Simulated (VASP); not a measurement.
# NbCo2 (Fd-3m) in VASP: single point with r2SCAN

Aim: the single point of NbCo2 with r2SCAN.

Everything below comes from runs of VASP 6.6.1. Logs are shortened: lines on timing, memory, paths and dates and some standing lists are left out, and cuts for length are marked.

### 1 The cell of the first run

The structure is cubic, space group Fd-3m (No. 227). Conventional cell: a = 6.778 Å, b = 6.778 Å, c = 6.778 Å, α = 90.00°, β = 90.00°, γ = 90.00°. Within 3.7 Å of Nb (site symmetry -43m) lie 12 Co at 2.81 Å and 4 Nb at 2.93 Å. Within 3.2 Å of Co (site symmetry -3m) lie 6 Co at 2.40 Å and 6 Nb at 2.81 Å.

### 2 Single point, r2SCAN, collinear spin, ferromagnetic start

Input file POSCAR:

```
NbCo2
1.0
    0.0000000000      3.3888577193      3.3888577193
    3.3888577193      0.0000000000      3.3888577193
    3.3888577193      3.3888577193      0.0000000000
Nb Co
2 4
Direct
    0.0000000000      0.0000000000      0.0000000000
    0.2500000000      0.2500000000      0.2500000000
    0.6250000000      0.6250000000      0.6250000000
    0.1250000000      0.6250000000      0.6250000000
    0.6250000000      0.6250000000      0.1250000000
    0.6250000000      0.1250000000      0.6250000000
```

Input file INCAR.step1:

```
PREC = Accurate ; ENCUT = 520
ISMEAR = 0 ; SIGMA = 0.1
LREAL = F ; LASPH = T
NELM = 150 ; ISPIN = 2
MAGMOM = 0 0 3 3 3 3 ; LMAXMIX = 4
NBANDS = 44 ; GGA = PE
ALGO = Normal ; EDIFF = 1E-4
LWAVE = T ; LCHARG = F
```

Input file INCAR.step2:

```
PREC = Accurate ; ENCUT = 520
EDIFF = 1E-6 ; ISMEAR = 0
SIGMA = 0.1 ; LREAL = F
LASPH = T ; NELM = 150
ALGO = Normal ; ISIF = 2
LWAVE = F ; LCHARG = F
ISPIN = 2 ; MAGMOM = 0 0 3 3 3 3
LORBIT = 11 ; LMAXMIX = 4
METAGGA = R2SCAN ; LMIXTAU = T
NBANDS = 44 ; ISTART = 1
```

Input file KPOINTS:

```
Automatic mesh
0
Gamma
  8 8 8
```

Potentials or basis: VASP PAW PBE potentials, release 64 (Nb_sv, Co).

Launch:

```bash
> cat potpaw_PBE.64/Nb_sv/POTCAR potpaw_PBE.64/Co/POTCAR > POTCAR
> cp INCAR.step1 INCAR
> mpirun -np 1 vasp_std > vasp.out
> cp INCAR.step2 INCAR
> mpirun -np 1 vasp_std > vasp.out
```

OUTCAR:

```text
PREC = Accurate
   ENCUT = 520
   EDIFF = 1E-6
   ISMEAR = 0
   LREAL = F
   LASPH = T
   NELM = 150
   ISIF = 2
   ISPIN = 2
   LORBIT = 11
   METAGGA = R2SCAN
   ISTART = 1

 ion  position               nearest neighbor table
   1  0.000  0.000  0.000-   5 2.81   6 2.81   4 2.81   5 2.81   4 2.81   6 2.81   3 2.81   3 2.81
                             3 2.81   4 2.81   5 2.81   6 2.81   2 2.93   2 2.93   2 2.93   2 2.93
   2  0.250  0.250  0.250-   4 2.81   6 2.81   4 2.81   5 2.81   5 2.81   6 2.81   3 2.81   6 2.81
                             3 2.81   3 2.81   4 2.81   5 2.81   1 2.93   1 2.93   1 2.93   1 2.93
   3  0.625  0.625  0.625-   4 2.40   5 2.40   6 2.40   5 2.40   6 2.40   4 2.40   1 2.81   2 2.81
                             1 2.81   2 2.81   1 2.81   2 2.81
   4  0.125  0.625  0.625-   3 2.40   5 2.40   6 2.40   3 2.40   5 2.40   6 2.40   2 2.81   1 2.81
                             2 2.81   1 2.81   1 2.81   2 2.81
   5  0.625  0.625  0.125-   3 2.40   3 2.40   4 2.40   6 2.40   6 2.40   4 2.40   1 2.81   2 2.81
                             1 2.81   2 2.81   1 2.81   2 2.81
   6  0.625  0.125  0.625-   3 2.40   5 2.40   3 2.40   4 2.40   5 2.40   4 2.40   1 2.81   2 2.81
                             1 2.81   2 2.81   1 2.81   2 2.81

  LATTYP: Found a face centered cubic cell.
 ALAT       =     6.7777154386

  Lattice vectors:

 A1 = (   0.0000000000,   3.3888577193,   3.3888577193)
 A2 = (   3.3888577193,   0.0000000000,   3.3888577193)
 A3 = (   3.3888577193,   3.3888577193,   0.0000000000)

Analysis of symmetry for initial positions (statically):
=====================================================================
 Subroutine PRICEL returns:
 Original cell was already a primitive cell.

 Routine SETGRP: Setting up the symmetry group for a
 face centered cubic supercell.

 Subroutine GETGRP returns: Found 48 space group operations
 (whereof 24 operations were pure point group operations)
 out of a pool of 48 trial point group operations.

The static configuration has the point symmetry T_d .
 The point group associated with its full space group is O_h .

Analysis of symmetry for dynamics (positions and initial velocities):
=====================================================================
 Subroutine PRICEL returns:
 Original cell was already a primitive cell.

 Routine SETGRP: Setting up the symmetry group for a
 face centered cubic supercell.

 Subroutine GETGRP returns: Found 48 space group operations
 (whereof 24 operations were pure point group operations)
 out of a pool of 48 trial point group operations.

The dynamic configuration has the point symmetry T_d .
 The point group associated with its full space group is O_h .

Analysis of structural, dynamic, and magnetic symmetry:
=====================================================================
 Subroutine PRICEL returns:
 Original cell was already a primitive cell.

 Routine SETGRP: Setting up the symmetry group for a
 face centered cubic supercell.

 Subroutine GETGRP returns: Found 48 space group operations
 (whereof 24 operations were pure point group operations)
 out of a pool of 48 trial point group operations.

The overall configuration has the point symmetry T_d .
 The point group associated with its full space group is O_h .

 Subroutine INISYM returns: Found 48 space group operations
 (whereof 24 operations are pure point group operations),
 and found     1 'primitive' translations

----------------------------------------------------------------------------------------

                                     Primitive cell

  volume of cell :      77.8377

  direct lattice vectors                    reciprocal lattice vectors
     0.000000000  3.388857719  3.388857719    -0.147542341  0.147542341  0.147542341
     3.388857719  0.000000000  3.388857719     0.147542341 -0.147542341  0.147542341
     3.388857719  3.388857719  0.000000000     0.147542341  0.147542341 -0.147542341

  length of vectors
     4.792568548  4.792568548  4.792568548     0.255550830  0.255550830  0.255550830

  position of ions in fractional coordinates (direct lattice)
     0.000000000  0.000000000  0.000000000
     0.250000000  0.250000000  0.250000000
     0.625000000  0.625000000  0.625000000
     0.125000000  0.625000000  0.625000000
     0.625000000  0.625000000  0.125000000
     0.625000000  0.125000000  0.625000000

  ion indices of the primitive-cell ions
   primitive index   ion index
                 1           1
                 2           2
                 3           3
                 4           4
                 5           5
                 6           6

----------------------------------------------------------------------------------------

 KPOINTS: Automatic mesh

Automatic generation of k-mesh.
 Grid dimensions read from file:
 generate k-points for:    8    8    8

 Generating k-lattice:

  Cartesian coordinates                     Fractional coordinates (reciprocal lattice)
    -0.018442793  0.018442793  0.018442793     0.125000000  0.000000000  0.000000000
     0.018442793 -0.018442793  0.018442793     0.000000000  0.125000000  0.000000000
     0.018442793  0.018442793 -0.018442793     0.000000000  0.000000000  0.125000000

  Length of vectors
     0.031943854  0.031943854  0.031943854

  Shift w.r.t. Gamma in fractional coordinates (k-lattice)
     0.000000000  0.000000000  0.000000000

 Subroutine IBZKPT returns following result:
 ===========================================

 Found     29 irreducible k-points:

 Following reciprocal coordinates:
            Coordinates               Weight
  0.000000  0.000000  0.000000      1.000000
  0.125000  0.000000  0.000000      8.000000
  0.250000  0.000000  0.000000      8.000000
  0.375000  0.000000  0.000000      8.000000
  0.500000  0.000000  0.000000      4.000000
  0.125000  0.125000  0.000000      6.000000
[... 16 lines left out ...]
  0.500000  0.250000  0.125000     48.000000
 -0.375000  0.250000  0.125000     24.000000
 [... further k-points ...]
   k-points           NKPTS =     29   k-points in BZ     NKDIM =     29   number of bands    NBANDS=     44
   number of dos      NEDOS =    301   number of ions     NIONS =      6
   total plane-waves  NPLWV =  46656
   dimension x,y,z NGX =    36 NGY =   36 NGZ =   36
   dimension x,y,z NGXF=    72 NGYF=   72 NGZF=   72
   ions per type =               2   4
   NGX,Y,Z   is equivalent  to a cutoff of  12.49, 12.49, 12.49 a.u.
   NGXF,Y,Z  is equivalent  to a cutoff of  24.98, 24.98, 24.98 a.u.
 SYSTEM =  unknown system
   PREC   = accura    normal or accurate (medium, high low for compatibility)
   ISTART =      1    job   : 0-new  1-cont  2-samecut
   ICHARG =      0    charge: 1-file 2-atom 10-const
   ISPIN  =      2    spin polarized calculation?
   LNONCOLLINEAR =      F non collinear calculations
   LSORBIT =      F    spin-orbit coupling
   LASPH  =      T    aspherical Exc in radial PAW
   ENCUT  =  520.0 eV  38.22 Ry    6.18 a.u.   8.91  8.91  8.91*2*pi/ulx,y,z
   NELM   =    150;   NELMIN=  2; NELMDL=  0     # of ELM steps
   EDIFF  = 0.1E-05   stopping-criterion for ELM
   LREAL  =      F    real-space projection
   EDIFFG = 0.1E-04   stopping-criterion for IOM
   NSW    =      0    number of steps for IOM
   IBRION =     -1    ionic relax: 0-MD 1-quasi-New 2-CG
   NFREE  =      0    steps in history (QN), initial steepest desc. (CG)
   ISIF   =      2    stress and relaxation
   ISYM   =      2    0-nonsym 1-usesym 2-fastsym
   POTIM  = 0.5000    time-step for ionic-motion
   TEBEG  =    0.0;   TEEND  =   0.0 temperature during run
   PSTRESS=    0.0 pullay stress
   NELECT =      62.0000    total number of electrons
   NUPDOWN=      -1.0000    fix difference up-down
   EMIN   =  10.00;   EMAX   =-10.00  energy-range for DOS
   EFERMI =   0.00;   METHOD = LEGACY
   ISMEAR =     0;   SIGMA  =   0.10  broadening in eV -4-tet -1-fermi 0-gaus
   EFERMI_NEDOS =   21; number of points for ismear=-14 and -15
   IALGO  =     38    algorithm
   IMIX   =      4    mixing-type and parameters
     AMIX     =   0.40;   BMIX     =  1.00
     AMIX_MAG =   1.60;   BMIX_MAG =  1.00
  volume/ion in A,a.u.               =      12.97        87.55
  Fermi-wavevector in a.u.,A,eV,Ry     =   1.517547  2.867747 31.333509  2.302948
  Thomas-Fermi vector in A             =   2.626787
   LORBIT       =     11    0 simple, 1 ext, 2 COOP (PROOUT), +10 PAW based schemes
   METAGGA = R2SCAN    functional components
   LHFCALC =     F    Hartree Fock is set to
   AEXX    =    0.0000 exact exchange contribution
   IVDW    =     0    specifies the selected vdW correction
   LEPSILON=     F    determine dielectric tensor
   LRPA    =     F    only Hartree local field effects (RPA)
 spin polarized calculation
 Gauss-broadening in eV      SIGMA  =   0.10
  energy-cutoff  :      520.00
  volume of cell :       77.84
 maximum number of plane-waves:      2120
   NGX = 17   NGY = 17   NGZ = 17

 number of electron      62.0000029 magnetization      -0.0009359

 number of electron      62.0000029 magnetization       0.0011469

 Free energy of the ion-electron system (eV)
  ---------------------------------------------------
  ext. energy  EPLUGINS =         0.00000000
  ---------------------------------------------------
  free energy    TOTEN  =      -102.40653479 eV

  energy without entropy =     -102.35889833  energy(sigma->0) =     -102.38271656

 E-fermi :  11.0254     XC(G=0): -14.3290

 val. band max:       11.0096650689   @ k =  -0.3750   0.2500   0.1250
 cond. band min:      11.0526674289   @ k =  -0.3750   0.3750   0.1250
 fundamental gap:      0.0430023600
 Fermi energy:        11.0254115674

 spin component 1

 k-point     1 :       0.0000    0.0000    0.0000
  band No.  band energies     occupation
      1     -45.9662      1.00000
      2     -45.8002      1.00000
      3     -21.4190      1.00000
      4     -21.4190      1.00000
      5     -21.4190      1.00000
      6     -21.0286      1.00000
[... 35 lines left out ...]
     42      18.7123      0.00000
     43      18.7123      0.00000
[... 1017 lines left out ...]
      3     -21.5063      1.00000
      4     -21.4778      1.00000
      5     -21.3360      1.00000
      6     -21.1166      1.00000
[... 35 lines left out ...]
     42      15.2493      0.00000
     43      16.3613      0.00000

 [... further k-points ...]

 spin component 2

 k-point     1 :       0.0000    0.0000    0.0000
  band No.  band energies     occupation
      1     -45.9662      1.00000
      2     -45.8002      1.00000
      3     -21.4190      1.00000
      4     -21.4190      1.00000
      5     -21.4190      1.00000
      6     -21.0286      1.00000
[... 35 lines left out ...]
     42      18.7124      0.00000
     43      18.7124      0.00000
[... 1017 lines left out ...]
      3     -21.5063      1.00000
      4     -21.4778      1.00000
      5     -21.3360      1.00000
      6     -21.1166      1.00000
[... 35 lines left out ...]
     42      15.2494      0.00000
     43      16.3613      0.00000

 [... further k-points ...]

 [bands above 43 left out]

------------------------ aborting loop because EDIFF is reached ----------------------------------------

  FORCE on cell =-STRESS in cart. coord.  units (eV):
  Direction    XX          YY          ZZ          XY          YZ          ZX
  --------------------------------------------------------------------------------------
  -------------------------------------------------------------------------------------
  Total       -5.2213421     -5.2213421     -5.2213421      0.0000000      0.0000000     -0.0000000
  in kB     -107.4738319   -107.4738319   -107.4738319      0.0000000      0.0000000     -0.0000000
  external PRESSURE =    -107.4738319 kB  Pullay stress =       0.0000000 kB

 VOLUME and BASIS-vectors are now :
 -----------------------------------------------------------------------------
  energy-cutoff  :      520.00
  volume of cell :       77.84
      direct lattice vectors                 reciprocal lattice vectors
     0.000000000  3.388857719  3.388857719    -0.147542341  0.147542341  0.147542341
     3.388857719  0.000000000  3.388857719     0.147542341 -0.147542341  0.147542341
     3.388857719  3.388857719  0.000000000     0.147542341  0.147542341 -0.147542341

 POSITION                                       TOTAL-FORCE (eV/Angst)
 -----------------------------------------------------------------------------------
      0.00000      0.00000      0.00000        -0.000000     -0.000000     -0.000000
      1.69443      1.69443      1.69443         0.000000      0.000000      0.000000
      4.23607      4.23607      4.23607        -0.000000     -0.000000     -0.000000
      4.23607      2.54164      2.54164        -0.000000     -0.000000      0.000000
      2.54164      2.54164      4.23607        -0.000000     -0.000000      0.000000
      2.54164      4.23607      2.54164        -0.000000     -0.000000     -0.000000
 -----------------------------------------------------------------------------------
    total drift:                                0.000000      0.000000      0.000000

  FREE ENERGIE OF THE ION-ELECTRON SYSTEM (eV)
  ---------------------------------------------------
  free  energy   TOTEN  =      -102.4065347853 eV

  energy  without entropy=     -102.3588983287  energy(sigma->0) =     -102.38271656

 total charge

# of ion       s       p       d       tot
------------------------------------------
    1        2.206   6.023   2.284  10.513
    2        2.206   6.023   2.284  10.513
    3        0.544   0.595   7.295   8.434
    4        0.544   0.595   7.295   8.434
    5        0.544   0.595   7.295   8.434
    6        0.544   0.595   7.295   8.434
--------------------------------------------------
tot          6.587  14.425  33.749  54.761

 magnetization (x)

# of ion       s       p       d       tot
------------------------------------------
    1       -0.000   0.000   0.000   0.000
    2       -0.000   0.000   0.000   0.000
    3        0.000   0.000   0.000   0.000
    4        0.000   0.000   0.000   0.000
    5        0.000   0.000   0.000   0.000
    6        0.000   0.000   0.000   0.000
--------------------------------------------------
tot         -0.000   0.000   0.000   0.000
```

Run time: 15 min. Hardware: 1 thread of Intel Xeon 6975P-C (Granite Rapids), shared host; peak memory 0.36 GiB.

Results:

```yaml
Free_energy: -102.4065 eV
Pressure: -10.7 GPa
Band_gap_on_the_k_mesh: zero (filled and empty bands overlap)
Net_moment: 0.00 μB per cell
Valence_electrons_inside_the_program's_atomic_spheres: Nb 10.51; Co 8.43
```

Caveat: the cell stands under tension; the PAW data sets were made with another functional, which shifts forces and pressure a little.
